The calculations cannot arbitrate between these papers: for each vibration compared here, the four levels of theory together span a wider range than the measurements do. Measured and cited values for bulk or bulk-like MoS₂ agree within 2 cm⁻¹ for the two vibrations inside the layers, and within 1.3 cm⁻¹ for the sliding of whole layers against each other. The computed values scatter over 14.1, 10.6 and 14.4 cm⁻¹.

The measured entries, with those that [2] takes from earlier work marked as cited, are these:

| quantity | paper | description | value | conditions | method and sample |
| --- | --- | --- | --- | --- | --- |
| In-plane E2g vibration within the layers (cm⁻¹) | [1] | E1_2g | 383.7 | – | Raman spectroscopy, 532 nm excitation; mechanically exfoliated bulk-like multilayer flake on Mo contacts, partly suspended |
|  | [2] | E2g(1) in-plane mode | ≈384 | – | Raman scattering, 532 nm; bulk crystal; same position in 6 layers |
|  | [2], cited | E2g(1) in-plane main Raman peak of bulk MoS2 | ≈382 | – | earlier Raman work on bulk, refs 53 and 54 (Verble and Wieting) |
| Out-of-plane A1g vibration of the sulphur atoms (cm⁻¹) | [1] | A1g | 408.8 | – | Raman spectroscopy, 532 nm excitation; mechanically exfoliated bulk-like multilayer flake on Mo contacts, partly suspended |
|  | [2] | A1g out-of-plane mode | ≈409 | – | Raman scattering, 532 nm; bulk crystal; same position in 6 layers |
|  | [2], cited | A1g out-of-plane main Raman peak of bulk MoS2 | ≈407 | – | earlier Raman work on bulk, refs 53 and 54 (Verble and Wieting) |
|  | [2], cited | A1g mode in bulk, compared with bilayer | ≈408 | – | earlier Raman work at normal incidence, ref 49 (Lee et al.) |
| Interlayer shear vibration, E2g (cm⁻¹) | [2] | E2g(2) interlayer shear mode | ≈32.7 | – | Raman scattering, 532 nm; bulk crystal, SPI Supplies |
|  | [2], cited | shear (C) mode reported for bulk MoS2 | ≈34 | – | earlier report on bulk samples, ref 59 (Zallen and Slade) |
|  | [3] | interlayer shear mode of bulk, directly measured | 32.9 | room temperature | ultralow-frequency Raman, 532 nm; bulk 2H crystal |
|  | [3] | bulk-limit shear frequency of 2H MoS2 from fit to few-layer data | 32.85 | room temperature | linear chain model fitted to Raman shear modes of exfoliated 2H flakes, 2 to 13 layers |

The papers' own measurements lie closer together than the full ranges suggest. [1] and [2] differ by 0.3 and 0.2 cm⁻¹ on the in-layer modes, less than the rounding in [2]. On the shear mode [2] and [3] differ by 0.2 cm⁻¹, below the 0.6 cm⁻¹ resolution of [2], although [3] had to subtract a broad background band that overlaps this line. The samples are unlike: [1] used a flake partly suspended over metal contacts and a laser with an output of about 33.5 mW, while [2] used a bulk crystal and 0.23 mW to avoid heating. Heating or tensile strain in [1] should have lowered its peaks, and no such shift is visible. The test is weak, though, since the one pair of peaks in [1] is not tied to the suspended part of the flake, where both effects could be largest.

Most of the width comes from the cited values. The earlier pair at ≈382 and ≈407 cm⁻¹ lies 2 cm⁻¹ below the pair measured in [2], on both lines alike; a second cited pair, ≈382 and ≈408 cm⁻¹, is lower by 2 and 1 cm⁻¹. A calibration offset or a warmer sample could do that, but this is conjecture, and nothing in the papers justifies dropping the older numbers. In [3] the fitted shear limit and the direct bulk value share one instrument, so their agreement tests the chain model more than the frequency scale.

Four levels of theory were run. PBE+D3(BJ) adds a pairwise dispersion correction to a standard functional, and rev-vdW-DF2 builds dispersion into the correlation itself. r2SCAN, run without a dispersion term, should describe the bonds within a layer but not the weak attraction between layers. LDA has no dispersion term either but tends to overbind. Its run, with the same cutoff, mesh and smearing but its own datasets, is not in the table: it gives 388.2, 412.9 and 35.0 cm⁻¹, which is 4.2, 3.9 and 1.0 cm⁻¹ above the upper ends of the ranges, in a cell 4.8 % smaller in volume than the start cell. A planned PBE phonon run did not finish in time.

| quantity | measured range | PBE+D3(BJ): value, place | rev-vdW-DF2: value, place | r2SCAN: value, place |
| --- | --- | --- | --- | --- |
| In-plane E2g vibration within the layers (cm⁻¹) | ≈382 to ≈384 | 380.0, −2.0 (−0.5 %) | 374.1, −7.9 (−2.1 %) | 381.8, −0.2 (−0.1 %) |
| Out-of-plane A1g vibration of the sulphur atoms (cm⁻¹) | ≈407 to ≈409 | 410.3, +1.3 (+0.3 %) | 402.3, −4.7 (−1.1 %) | 410.6, +1.6 (+0.4 %) |
| Interlayer shear vibration, E2g (cm⁻¹) | ≈32.7 to ≈34 | 35.9, +1.9 (+5.6 %) | 31.9, −0.8 (−2.5 %) | 21.5, −11.2 (−34.1 %) |

Range: measured and cited values, without nominal or rough ones where firmer ones exist. Place: inside the range, or computed less its nearer end; for a wide or divided range, computed less its lower / upper end.

Settings of the self-consistent runs (cutoff, k mesh or basis, occupations): all levels: 600 eV, 12×12×3, gaussian 0.03 eV.

Suppose one asked these levels to choose between the older in-layer pair, ≈382 and ≈407 cm⁻¹, and the newer one measured in [2]. By E2g, all three tabled levels lie nearer the older value; by A1g, PBE+D3(BJ) and r2SCAN lie nearer the newer one. The advice of these two contradicts itself, because the older pair is lower on both lines; rev-vdW-DF2 points to the older pair twice, but only because it lies well below every measurement, and LDA points twice to the newer pair only because it lies above every measurement.

Nor is the r2SCAN value for E2g, just under the range, a proof of accuracy. The calculation has static nuclei and harmonic forces, whereas warmth and anharmonicity usually soften such modes. The fair target for an ideal static crystal therefore lies somewhat above the measurements, by an amount not known here. That would count in favour of LDA, the one level above the range on both lines.

The separation of the two in-layer lines is a sharper test, since a common calibration offset drops out. It is 25.1 cm⁻¹ in [1], about 25 cm⁻¹ in [2], and about 25 and 26 cm⁻¹ in the two cited pairs. The three tabled levels make it too large: about 30 cm⁻¹ with PBE+D3(BJ), about 29 with r2SCAN and about 28 with rev-vdW-DF2. LDA alone meets it, with 24.7 cm⁻¹. Could the samples be at fault instead? A wrong polytype is an unlikely cause for [2], whose main shear line rises with thickness, the behaviour that [3] finds for 2H and not for 3R stacking. Blending with the silent B2u mode, computed 2 to 9 cm⁻¹ below A1g, would pull the observed line down, but inversion symmetry forbids that mode in Raman scattering from a perfect bulk crystal. The rule is not airtight in practice: [2] reports a bulk line near 463 cm⁻¹ that it assigns to the equally forbidden A2u mode, so blending is not excluded. The spread between the levels shows, though, that the choice of functional, with the cell that it brings, can move the separation by this much; whether LDA's match owes something to its compressed cell is not tested.

Two verdicts do stand, and both concern the levels, not the papers. r2SCAN misses the shear mode by 11.2 cm⁻¹, far outside the measured range. Its layers are also too far apart: c is 12.96 Å, against 12.32 Å in the deposited start cell, itself good only to some tenths of a per cent. Missing dispersion is the natural reason.

The other verdict is that rev-vdW-DF2 makes the in-layer modes too soft, by 7.9 and 4.7 cm⁻¹ from the nearer ends of the ranges, and the thermal correction would widen both gaps. Its cell matches the start cell on both axes, and its Mo–S distance, 2.409 Å, is almost that of r2SCAN, 2.407 Å, which gives a much higher E2g. Geometry is thus an unlikely cause; the functional's own description of the bonds, or datasets made for another functional, remain.

The rev-vdW-DF2 run, made with VASP, shows where such numbers come from:

Input file:

```
=== INCAR.step1 ===
SYSTEM = MoS2
PREC = Accurate
ENCUT = 600
EDIFF = 1E-8
ISMEAR = 0
SIGMA = 0.03
LREAL = .FALSE.
LASPH = .TRUE.
NELM = 80
ALGO = Fast
ISIF = 3
LWAVE = .FALSE.
LCHARG = .FALSE.
GGA = MK
LUSE_VDW = .TRUE.
AGGAC = 0.0
PARAM1 = 0.1234
PARAM2 = 0.711357
ZAB_VDW = -1.8867
KPAR = 2
IBRION = 2
NSW = 40
EDIFFG = -0.002
=== INCAR.step2 ===
SYSTEM = MoS2
PREC = Accurate
ENCUT = 600
EDIFF = 1E-8
ISMEAR = 0
SIGMA = 0.03
LREAL = .FALSE.
LASPH = .TRUE.
NELM = 80
ALGO = Fast
ISIF = 2
LWAVE = .FALSE.
LCHARG = .FALSE.
GGA = MK
LUSE_VDW = .TRUE.
AGGAC = 0.0
PARAM1 = 0.1234
PARAM2 = 0.711357
ZAB_VDW = -1.8867
KPAR = 2
IBRION = 6
NFREE = 2
POTIM = 0.015
NSW = 1
=== KPOINTS ===
Automatic mesh
0
G
  12 12 3
  0 0 0
=== POSCAR at the start ===
MoS2
1.0
    3.1675334954      0.0000000000      0.0000000000
   -1.5837667477      2.7431644744      0.0000000000
    0.0000000000      0.0000000000     12.3421891146
  Mo              S
     2     4
Direct
     0.3333333332999970    0.6666666667000030    0.2500000000000000
     0.6666666667000030    0.3333333332999970    0.7500000000000000
     0.3333333332999970    0.6666666667000030    0.6228959122189863
     0.6666666667000030    0.3333333332999970    0.1228959122189863
     0.3333333332999970    0.6666666667000030    0.8771040877810137
     0.6666666667000030    0.3333333332999970    0.3771040877810137
=== PAW datasets ===
Mo_sv S (PBE set)
[the cell comes from an earlier relaxation]
```

Command:

```
cp INCAR.step1 INCAR
mpirun -np 2 vasp_std > vasp.out
cp CONTCAR POSCAR
cp INCAR.step2 INCAR
mpirun -np 2 vasp_std > vasp.out
```

What it prints ([...] marks what is left out):

```
--- OSZICAR ---
[last line of the first step]
   3 F= -.33601495E+02 E0= -.33601495E+02  d E =-.860027E-06
--- OUTCAR ---
 The point group associated with its full space group is D_6h.
 Subroutine INISYM returns: Found 24 space group operations
 Found     38 irreducible k-points:
[...]
   1 f  =   13.832267 THz    86.910694 2PiTHz  461.394750 cm-1    57.205632 meV
   2 f  =   13.704813 THz    86.109877 2PiTHz  457.143340 cm-1    56.678525 meV
   3 f  =   12.061975 THz    75.787626 2PiTHz  402.344187 cm-1    49.884299 meV
   4 f  =   11.877952 THz    74.631374 2PiTHz  396.205833 cm-1    49.123240 meV
   5 f  =   11.220613 THz    70.501194 2PiTHz  374.279379 cm-1    46.404708 meV
   6 f  =   11.220613 THz    70.501194 2PiTHz  374.279379 cm-1    46.404708 meV
   7 f  =   11.215844 THz    70.471227 2PiTHz  374.120292 cm-1    46.384984 meV
   8 f  =   11.215844 THz    70.471227 2PiTHz  374.120292 cm-1    46.384984 meV
   9 f  =    8.389974 THz    52.715762 2PiTHz  279.859414 cm-1    34.698130 meV
  10 f  =    8.389974 THz    52.715762 2PiTHz  279.859414 cm-1    34.698130 meV
  11 f  =    8.315468 THz    52.247626 2PiTHz  277.374155 cm-1    34.389997 meV
  12 f  =    8.315468 THz    52.247626 2PiTHz  277.374155 cm-1    34.389997 meV
  13 f  =    1.671949 THz    10.505168 2PiTHz   55.770232 cm-1     6.914624 meV
  14 f  =    0.955707 THz     6.004886 2PiTHz   31.878966 cm-1     3.952486 meV
  15 f  =    0.955707 THz     6.004886 2PiTHz   31.878966 cm-1     3.952486 meV
  16 f/i=    0.000052 THz     0.000330 2PiTHz    0.001750 cm-1     0.000217 meV
  17 f/i=    0.000052 THz     0.000330 2PiTHz    0.001750 cm-1     0.000217 meV
  18 f/i=    0.000205 THz     0.001290 2PiTHz    0.006849 cm-1     0.000849 meV
```

Time: 50 min of wall time (1.7 h of CPU time) on 2 MPI ranks of Intel Xeon Platinum 8488C (Sapphire Rapids), shared host; peak memory 1.3 GiB.

In the first step `ISIF = 3` relaxes cell and atoms; in the second `IBRION = 6` displaces atoms by 0.015 Å and builds the force constants. Lines 14 and 15 of the output are the shear pair, lines 7 and 8 the in-layer E2g pair, and line 3 is A1g. The last three lines, rigid translations, are practically zero, as they should be. The phonon runs took from 28 min to 3.1 h of CPU time on shared, unlike processors. Linear response is available for PBE+D3(BJ) and LDA alone, but the Raman modes here carry no dipole and need no such correction.

Stacking is a further question that absolute shear frequencies at these levels cannot settle. [3] fits a shear limit of 31.85 cm⁻¹ for 3R crystals, left out of the table because it belongs to another polytype. That is only 1.0 cm⁻¹ below its 2H limit, while the two dispersion-corrected levels differ by 4.0 cm⁻¹. The VASP calculations in [3], with LDA, even put the 3R bilayer above the 2H one, against the order of the fitted limits. They also give 34.4 cm⁻¹ for the highest shear mode of five 2H layers, already above the measured bulk value, so LDA is no safe arbiter either.

The largest open doubt is the shear frequency of a cold 2H crystal. The room-temperature value in [3] is 32.9 cm⁻¹; [2] cites ≈34 cm⁻¹ from earlier work, with no temperature attached to it for MoS₂. If the static target is near 34, PBE+D3(BJ) lies 1.9 cm⁻¹ above it and rev-vdW-DF2 2.1 cm⁻¹ below, and this line favours neither, while LDA, 1.0 cm⁻¹ above, is nearest. If it is near 33, rev-vdW-DF2 is the closest. A temperature series on one bulk crystal would help to tell which. The breathing mode, in which whole layers move towards and away from each other, already speaks against PBE+D3(BJ): it gives 62.6 cm⁻¹, rev-vdW-DF2 55.8 cm⁻¹ and LDA 56.3 cm⁻¹, against a 2H limit of 57.4 cm⁻¹ fitted in [3] and ≈56 cm⁻¹ cited in [2].

The papers:

[1] "Ultra-high Photoresponsivity in Suspended Metal-Semiconductor-Metal Mesoscopic Multilayer MoS2 Broadband Detector from UV-to-IR with Low Schottky Barrier Contacts" (2018, doi:10.1038/s41598-018-19367-1)  
[2] "Shear and Layer Breathing Modes in Multilayer MoS2" (2012, arXiv:1212.6796)  
[3] "Stacking-Dependent Interlayer Phonons in 3R and 2H MoS2" (2019, arXiv:1901.11230)
